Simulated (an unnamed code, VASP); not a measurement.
# FeGe: VASP beside the unnamed code

Wanted: the spread between two codes on one cell, functional and k mesh.

Calculated with the unnamed code; plane waves, with VASP 6.6.1 beside it; single point at PBEsol, DFT+U.

**1. The structure**

The structure is hexagonal, space group P6/mmm (No. 191). The conventional cell has a = 4.998 Å, b = 4.998 Å, c = 4.116 Å, α = 90.00°, β = 90.00°, γ = 120.00°. Nearest to Ge lie 6 Fe at 2.51 Å. Nearest to Ge lie 6 Fe at 2.50 Å. Nearest to Fe lie 4 Fe at 2.50 Å and 6 Ge at 2.50 to 2.51 Å. Farther neighbours are not listed.

**2. The unnamed code: single point, PBEsol, DFT+U**

The unnamed code runs on its default PAW (the set named soft_2) files.

With cell and atoms fixed, the geometry can't cause a difference; cores, projectors, grids and the points listed under the comparison can.

input.yaml

```yaml
crystal:
  lattice:
    - [4.9976023358, 0.0, 0.0]
    - [-2.4988011679, 4.3280505808, 0.0]
    - [0.0, 0.0, 4.11576135]
  atoms:
    - { symbol: Ge, position: [0.6666666667, 0.3333333333, 0.5] }
    - { symbol: Ge, position: [0.3333333333, 0.6666666667, 0.5] }
    - { symbol: Ge, position: [0.0, 0.0, 0.0] }
    - { symbol: Fe, position: [0.0, 0.5, 0.0], spin: 3.0 }
    - { symbol: Fe, position: [0.5, 0.5, 0.0], spin: 3.0 }
    - { symbol: Fe, position: [0.5, 0.0, 0.0], spin: 3.0 }
hamiltonian:
  xc: pbesol
  pseudopotentials: { kind: paw }
  hubbard: { sites: [{ species: Fe, l: d, u_eff: 5.3 }] }
magnetization:
  spin_polarized: true
kpoints:
  mp_grid: { grid: [6, 6, 6] }
scf:
  occupations: { method: gaussian, width: 0.05 }
  n_extra_bands: 11
output:
  forces: true
  stress: true
  eigenvalues: true
  write_density: true
  write_potential: true
  elf: true
  volumetric_format: npy
```

Command:

```sh
$ dft run input.yaml --threads 4 --pin off --max-ram 9216MiB --backend cpu --events-out ev --progress --plain --runs-dir out
```

Numbers of over 12 decimals in the logs are rounded to 6 here.

The log of the run:

```text
Warning: the band count 56 (scf.n_extra_bands) hosts the net moment |M| = 9.0000 μB (N_el = 90) but caps the reachable moment at 2·n_bands − N_el = 22.0000 μB, below the 60 bands that the automatic rule leaves for it — a moment growing past the seed, or the majority channel's smearing tail, pins there with fewer empty majority states than that count leaves; raise or omit scf.n_extra_bands unless the cap is intended
Ge: projections on atomic orbitals take those of the free atom [Ar] 3d10 4s2 4p2, of charge +0.00 (hamiltonian.pseudopotentials.projection_atoms); the dataset's partial waves leave at most 1.2e-6 of an orbital's norm unspanned inside its sphere
Fe: projections on atomic orbitals take those of the free atom [Ne] 3s2 3p6 3d6 4s2, of charge +0.00 (hamiltonian.pseudopotentials.projection_atoms); the dataset's partial waves leave at most 1.1e-6 of an orbital's norm unspanned inside its sphere
scf.n_extra_bands = 11 over 45 filled bands (N_el = 90.0): the run solves 56 bands
Engine: dft, x86_64-unknown-linux-gnu
Pseudopotentials: kind: paw
Pseudopotential: Ge, paw, valence charge 14, recommended cutoff 420 eV (normal), Ge.paw
Pseudopotential: Fe, paw, valence charge 16, recommended cutoff 420 eV (normal), Fe.paw
Functional definition: PBEsol
  exchange = pbesol_x
  correlation = pbesol_c
Crystal: 6 atoms, lattice volume = 89.023 Å³
Basis set: ecut = 420 eV, 1699 PW (Γ), exchange–correlation on 72×72×60 points (8 copies of the dense FFT grid, shifted against one another)
Bands: 56, of which v1, the nominal top of the filled ones, is band 45 counted from 1 (44 counted from 0)
Symmetry: 24 space group operations
Space group: P6/mmm (ITA 191), of the structure as read, at distance tolerance 4.5e-5 Å
Magnetic group: BNS 191.233 (UNI 1463), of the structure as read, at distance tolerance 4.5e-5 Å
k-points: 28 of 216
Non-local potential: Ge, projectors of the file, l = 0: 2, l = 1: 2, l = 2: 3, l = 3: 1
Non-local potential: Fe, projectors of the file, l = 0: 3, l = 1: 2, l = 2: 3, l = 3: 1
PAW form: soft (Blöchl's): semilocal exchange-correlation on the pseudo side does not see the compensation charge
PAW frozen core: Ge, regenerated for the run's functional, and the local potential with it (the file was generated under x = pbe(κ = 0.804, μ = 0.219515), c = pbe(β = 0.066725))
PAW frozen core: Fe, regenerated for the run's functional, and the local potential with it (the file was generated under x = pbe(κ = 0.804, μ = 0.219515), c = pbe(β = 0.066725))
PAW one-centre angular grid: Ge, 590 points (default); XC on 64 Gauss nodes
PAW one-centre angular grid: Fe, 590 points (default); XC on 64 Gauss nodes
Initial density: superposition of atomic densities (chi_scale 0.1, normalization cell)
Starting moments: Σ|m| = 9 μB on 3 of 6 sites
Initial wavefunctions: pseudopotential atomic-orbital guess
Functional: x = pbesol(κ = 0.804, μ = 0.123457), c = pbesol(β = 0.046)
SCF iter   1: F=—  HF=-26096.401359 eV  |F-HF|=—  |Δ(HF+E_count)|=         —  Δρ=3.56e-2 (↑2.79e-2 ↓3.56e-2)  dr2=7.03e0  dr2_m=1.77e-1  M=7.597 μB ∫|m|=8.374 μB  β_m=0.30  ethr=3.10e-3  ⟨swp⟩=6.2  Hψ=10603  notcnv=0  defer=3
preconditioner: auto → Kerker (q_TF=auto, 2.733 Å⁻¹)  [metal: Δε(μ)=0.043 eV  Ē_g=16.260 eV  σ=0.050 eV  W_gap=0.44  n_scr=26 (ndim 8)  ℏωp=32.0 eV  f_vac=0.002  D(μ)=2.64/eV (n_scr^D=20)]
spin=Collinear: Kerker preconditioning applied to the charge; magnetization (m = ρ↑ − ρ↓) channel mixes plain (no charge-response kernel on spin).
SCF iter   2: F=—  HF=-26096.494041 eV  |F-HF|=—  |Δ(HF+E_count)|=   9.27e-2  Δρ=2.68e-2 (↑1.94e-2 ↓2.68e-2)  dr2=3.22e0  dr2_m=1.21e-1  M=7.699 μB ∫|m|=8.652 μB  β_m=1.00  ethr=3.10e-3  ⟨swp⟩=2.3  Hψ=4432  notcnv=0  defer=127
SCF iter   3: F=—  HF=-26096.387719 eV  |F-HF|=—  |Δ(HF+E_count)|=   1.06e-1  Δρ=1.71e-2 (↑1.16e-2 ↓1.71e-2)  dr2=1.02e0  dr2_m=3.74e-2  M=7.808 μB ∫|m|=9.014 μB  β_m=1.00  ethr=3.10e-3  ⟨swp⟩=2.0  Hψ=4085  notcnv=0  defer=127
SCF iter   4: F=—  HF=-26096.306699 eV  |F-HF|=—  |Δ(HF+E_count)|=   8.10e-2  Δρ=8.24e-3 (↑6.86e-3 ↓8.24e-3)  dr2=6.45e-2  dr2_m=3.37e-2  M=8.088 μB ∫|m|=9.226 μB  β_m=1.00  ethr=1.13e-3  ⟨swp⟩=2.4  Hψ=5186  notcnv=0  defer=114
SCF iter   5: F=—  HF=-26096.460668 eV  |F-HF|=—  |Δ(HF+E_count)|=   1.54e-1  Δρ=5.27e-3 (↑2.83e-3 ↓5.27e-3)  dr2=3.99e-2  dr2_m=3.55e-3  M=8.026 μB ∫|m|=9.194 μB  β_m=0.30  ethr=7.16e-5  ⟨swp⟩=2.0  Hψ=4210  notcnv=0  defer=114
SCF iter   6: F=—  HF=-26096.630918 eV  |F-HF|=—  |Δ(HF+E_count)|=   1.70e-1  Δρ=5.90e-3 (↑3.73e-3 ↓5.90e-3)  dr2=2.84e-2  dr2_m=1.18e-2  M=8.064 μB ∫|m|=9.215 μB  β_m=1.00  ethr=4.43e-5  ⟨swp⟩=2.1  Hψ=6217  notcnv=0  defer=110
SCF iter   7: F=—  HF=-26096.789843 eV  |F-HF|=—  |Δ(HF+E_count)|=   1.59e-1  Δρ=6.73e-3 (↑1.60e-3 ↓6.73e-3)  dr2=5.42e-2  dr2_m=6.39e-3  M=7.959 μB ∫|m|=9.105 μB  β_m=0.30  ethr=3.16e-5  ⟨swp⟩=2.1  Hψ=5985  notcnv=0  defer=109
SCF iter   8: F=—  HF=-26096.906112 eV  |F-HF|=—  |Δ(HF+E_count)|=   1.16e-1  Δρ=4.41e-3 (↑1.12e-3 ↓4.41e-3)  dr2=6.47e-3  dr2_m=5.05e-3  M=8.073 μB ∫|m|=9.135 μB  β_m=1.00  ethr=3.16e-5  ⟨swp⟩=2.4  Hψ=4956  notcnv=0  defer=108
[...]
spin=Collinear: Kerker preconditioning applied to the charge; magnetization (m = ρ↑ − ρ↓) channel mixes plain (no charge-response kernel on spin).
[...]
SCF iter   5: F=-26097.383035 eV  HF=-26097.383035 eV  |F-HF|=1.38e-8  |Δ(HF+E_count)|=   2.57e-8  Δρ=3.58e-6 (↑3.03e-6 ↓3.58e-6)  dr2=2.10e-8  dr2_m=7.12e-9  M=8.264 μB ∫|m|=9.035 μB  ethr=1.11e-10  ⟨swp⟩=2.0  Hψ=9824  notcnv=0
SCF iter   6: F=-26097.383035 eV  HF=-26097.383035 eV  |F-HF|=1.38e-8  |Δ(HF+E_count)|=  8.00e-11  Δρ=3.61e-6 (↑3.03e-6 ↓3.61e-6)  dr2=2.11e-8  dr2_m=7.19e-9  M=8.264 μB ∫|m|=9.035 μB  ethr=2.33e-11  ⟨swp⟩=1.0  Hψ=11001  notcnv=0
SCF 2 converged in 6 iterations: F = -26097.383035 eV  dr2 = 2.11e-8
  greatest PAW one-centre occupation: 1.004 electrons in one spin orbital (limit 2), on the Fe atom at site 3 (counted from 0), in its partial waves of l = 1
iter 1 solved again at ethr=2.35e-11 eV; its pass at ethr=3.10e-3 eV (dr2=2.11e-8 eV) is discarded
SCF iter   1: F=—  HF=-26097.383035 eV  |F-HF|=—  |Δ(HF+E_count)|=         —  Δρ=3.61e-6 (↑3.03e-6 ↓3.61e-6)  dr2=2.11e-8  dr2_m=7.19e-9  M=8.264 μB ∫|m|=9.035 μB  β_m=0.30  ethr=2.35e-11  ⟨swp⟩=1.2  Hψ=11691  notcnv=0
preconditioner: auto → Kerker (q_TF=auto, 2.733 Å⁻¹)  [metal: Δε(μ)=0.023 eV  Ē_g=17.276 eV  σ=0.050 eV  W_gap=0.25  n_scr=26 (ndim 8)  ℏωp=32.0 eV  f_vac=0.020  D(μ)=2.57/eV (n_scr^D=20)]
spin=Collinear: Kerker preconditioning applied to the charge; magnetization (m = ρ↑ − ρ↓) channel mixes plain (no charge-response kernel on spin).
SCF iter   2: F=-26097.383035 eV  HF=-26097.383035 eV  |F-HF|=1.04e-8  |Δ(HF+E_count)|=  4.07e-10  Δρ=3.03e-6 (↑2.28e-6 ↓3.03e-6)  dr2=1.57e-8  dr2_m=4.55e-9  M=8.264 μB ∫|m|=9.035 μB  ethr=2.35e-11  ⟨swp⟩=6.3  Hψ=16872  notcnv=0
SCF 3 converged in 2 iterations: F = -26097.383035 eV  dr2 = 1.57e-8
Symmetry: 6 space group operations
k-points: 44 of 216
iter 1 solved again at ethr=1.75e-11 eV; its pass at ethr=1.11e-6 eV (dr2=1.57e-8 eV) is discarded
SCF iter   1: F=—  HF=-26097.383035 eV  |F-HF|=—  |Δ(HF+E_count)|=         —  Δρ=3.03e-6 (↑2.28e-6 ↓3.03e-6)  dr2=1.57e-8  dr2_m=4.55e-9  M=8.264 μB ∫|m|=9.035 μB  ethr=1.75e-11  ⟨swp⟩=1.0  Hψ=21301  notcnv=0
spin=Collinear: Kerker preconditioning applied to the charge; magnetization (m = ρ↑ − ρ↓) channel mixes plain (no charge-response kernel on spin).
SCF iter   2: F=—  HF=-26097.379935 eV  |F-HF|=—  |Δ(HF+E_count)|=   3.10e-3  Δρ=4.45e-4 (↑3.10e-4 ↓4.45e-4)  dr2=3.39e-4  dr2_m=1.11e-5  M=8.294 μB ∫|m|=9.040 μB  ethr=1.11e-6  ⟨swp⟩=1.0  Hψ=19110  notcnv=0
SCF iter   3: F=—  HF=-26097.383005 eV  |F-HF|=—  |Δ(HF+E_count)|=   3.07e-3  Δρ=4.98e-5 (↑3.39e-5 ↓4.98e-5)  dr2=1.17e-5  dr2_m=4.26e-7  M=8.265 μB ∫|m|=9.036 μB  ethr=6.53e-7  ⟨swp⟩=1.0  Hψ=10857  notcnv=0
SCF iter   4: F=—  HF=-26097.383035 eV  |F-HF|=—  |Δ(HF+E_count)|=   2.96e-5  Δρ=1.13e-5 (↑1.04e-5 ↓1.13e-5)  dr2=3.48e-7  dr2_m=2.53e-9  M=8.264 μB ∫|m|=9.035 μB  ethr=1.61e-8  ⟨swp⟩=1.0  Hψ=10219  notcnv=0
an SCF along what the orbitals of the run's state read of its open shells (or to have them read: on a GPU, or by another smearing), with 18 of the crystal's symmetry operations given up (44 k-points in place of 28), reached no lower state that the run goes on to. This is no proof of a minimum
SCF converged after 2 iterations
Stability not told: the SCF's own minimisation came to no verdict on its close; the lowest value that the minimisation read is 3.8e-2 (residual 4.6e-4): no lower mode is shown, and none is ruled out
Magnetization: 8.2639 μB (49.1319 up, 40.8681 down)
Absolute magnetization: 9.0442 μB (∫|ρ↑−ρ↓|, with the PAW one-centre terms)
Spin contamination: 0.5484 ħ² per cell (⟨S²⟩ above its minimum at these occupations)
Per-site moments (μB) at R_I (Å): [(-0.042306, 1.036698), (-0.042306, 1.036698), (-0.102228, 1.030755), (2.805800, 1.030755), (2.805800, 1.030755), (2.805800, 1.030755)]
Free energy (F): -26097.383035 eV
Harris-Foulkes:  -26097.383035 eV  (|F-HF|=1.04e-8)
Internal energy: -26097.379823 eV  (E = F + TS)
E sigma→0 (E₀):  -26097.381429 eV
Entropy (-TS):   -0.003212 eV (-0.535 meV/atom)
Fermi energy:    14.350375 eV
--- Per-component energies (eV) ---
  E_band       = -1105.125301
  E_kinetic    = 1390.176825
  E_local      = -14382.679498  (includes V_loc(G=0)·N_el)
  E_nonlocal   = 1936.892074
  E_hartree    = 6240.699226
  E_xc         = -577.370015
  E_vxc        = -649.834503  (∫ρ·V_xc dr)
  E_hubbard    = 7.494126  (on-site DFT+U / exact-exchange correction)
  E_vhub       = -38.642948  (the Hubbard potential's part of the band-sum identity)
  E_paw        = -9950.082191  (= ΣΔE_a)
  E_vpaw       = -1842.430592  (= ΣTr[D̂ρ^β])
  E_aug_tail   = 0.003374  (compensation charges beyond the density's cutoff)
  E_ewald      = -10765.805157
  E_core_change = 3.291414  (= ΣΔE_core)
  E_smearing   = -0.003212  (= −TS)
  E_closure    = -0.000000  (closes the sum)
  Σ components = -26097.383035   (vs F -26097.383035, Δ=0.00e0)
--- Forces (eV/Å), atoms counted from 1 ---
  atom   1  Ge     0.00000000    -0.00000000     0.00000000
  atom   2  Ge     0.00000000     0.00000000     0.00000000
  atom   3  Ge     0.00000000     0.00000000     0.00000000
  atom   4  Fe    -0.00000000    -0.00000000     0.00000000
  atom   5  Fe     0.00000000     0.00000000     0.00000000
  atom   6  Fe     0.00000000    -0.00000000     0.00000000
  max |Σ_I F_I| component: 2.95e-29 eV/Å
--- Stress (GPa, compression-positive) ---
       11.185166       0.000029       0.000000
       -0.000029      11.185166       0.000000
        0.000000       0.000000      11.118205
  P = ⅓ Tr σ = 11.1628 GPa (111.628 kbar)
--- Band table (eV; the first three rows and the last of 64) ---
  k-point 0 ↑: bands = [... 41 lower, 9.8406, 9.8406, 10.8902, 11.1762, 11.1762, 11.3155, 12.1091, 13.8026, ... 7 higher]
  k-point 1 ↑: bands = [... 41 lower, 9.8211, 9.8211, 9.8989, 11.3165, 11.4285, 11.4285, 12.7107, 13.4204, ... 7 higher]
  k-point 2 ↑: bands = [... 41 lower, 9.8298, 9.8298, 10.2768, 11.3171, 11.9627, 11.9627, 12.4384, 12.4384, ... 7 higher]
  k-point 31 ↓: bands = [... 41 lower, 14.1171, 14.1171, 14.9191, 16.2461, 16.8557, 16.8557, 17.0761, 17.4298, ... 7 higher]
Occupation matrices written to <dir>
```

Run time: 50 s. Hardware: 4 threads of Intel Xeon at 2.60GHz (Ice Lake), shared host; peak memory 1.7 GiB; 3.1 min of CPU time.

Reading the cycles: dr2 is the Hartree energy of the density residual (eV), the measure of convergence; HF is the Harris–Foulkes estimate of the energy, which meets the free energy F at convergence.

The run ends at a pressure of 11.16 GPa.

(Part 1 of 2 ends here.)

[Lines on the potential files, build, host, timing and source positions are cut from VASP's logs without a mark.]

[Logs are printed without paths, hosts, clocks, repeated set-up lines and the standing remarks that a program may print on its own settings, such as how far it seeks lower states.]

[Hosts, paths, dates, database ids (printed as entryN), source tags and the programs' standing remarks are cut or masked in the printed files.]
